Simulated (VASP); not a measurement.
Wanted: the native input for a VASP 6.6.1 run.

* Task: work function
* Functional: PBE
* Potentials or basis: VASP PAW PBE potentials, release 64 (Pd, Mg)
* Cutoff: 520 eV
* k mesh: 7 × 7 × 1
* Occupations: gaussian, width 0.05 eV
* Spin: no spin polarisation
* Dipole correction: yes
* Further INCAR settings: ALGO = Fast; EDIFF = 1e-07

The structure of MgPd3 lies in POSCAR:

```
MgPd3
1.0
    3.9762335000      0.0000000000      0.0000000000
    0.0000000000      3.9762335000      0.0000000000
    0.0000000000      0.0000000000     24.6703390000
Pd Mg
9 3
Direct
    0.5000000000      0.0000000000      0.3040087937
    0.0000000000      0.5000000000      0.3040087937
    0.0000000000      0.0000000000      0.3824052762
    0.0000000000      0.5000000000      0.4608017587
    0.5000000000      0.0000000000      0.4608017587
    0.5000000000      0.5000000000      0.5391982413
    0.5000000000      0.0000000000      0.6175947238
    0.0000000000      0.5000000000      0.6175947238
    0.0000000000      0.0000000000      0.6959912063
    0.5000000000      0.5000000000      0.3824052762
    0.0000000000      0.0000000000      0.5391982413
    0.5000000000      0.5000000000      0.6959912063
```

The cell isn't the ideal one: the (0 0 1) slab of MgPd3, cut from the database cell, not relaxed.

These files were run (other wordings do the same):

INCAR

```
SYSTEM = MgPd3
ALGO = Fast
DIPOL = 0.5 0.5 0.500
EDIFF = 1E-7
ENCUT = 520
GGA = PE
IDIPOL = 3
ISIF = 2
ISMEAR = 0
LASPH = .TRUE.
LCHARG = .TRUE.
LDIPOL = .TRUE.
LELF = .TRUE.
LREAL = .FALSE.
LVACPOTAV = .TRUE.
LVHAR = .TRUE.
LWAVE = .FALSE.
NELM = 60
PREC = Accurate
SIGMA = 0.05
```

KPOINTS

```
k-points
0
G
  7 7 1
  0 0 0
```

Potentials or basis: VASP PAW PBE potentials, release 64 (Pd, Mg).

Launch:

```console
$ cat potpaw_PBE.64/Pd/POTCAR potpaw_PBE.64/Mg/POTCAR > POTCAR
$ mpirun -np 1 vasp_std > vasp.out
```

It gave:

- Largest force: 0.403 eV/Å
- Band gap on the k mesh: none (metal or under the smearing width)
- Work function of the upper face: 4.13 eV
- Work function of the lower face: 5.06 eV

It took 5.7 min on 1 thread of Intel(R) Xeon(R) 6975P-C (Granite Rapids), on a shared host, peak memory 0.53 GiB.
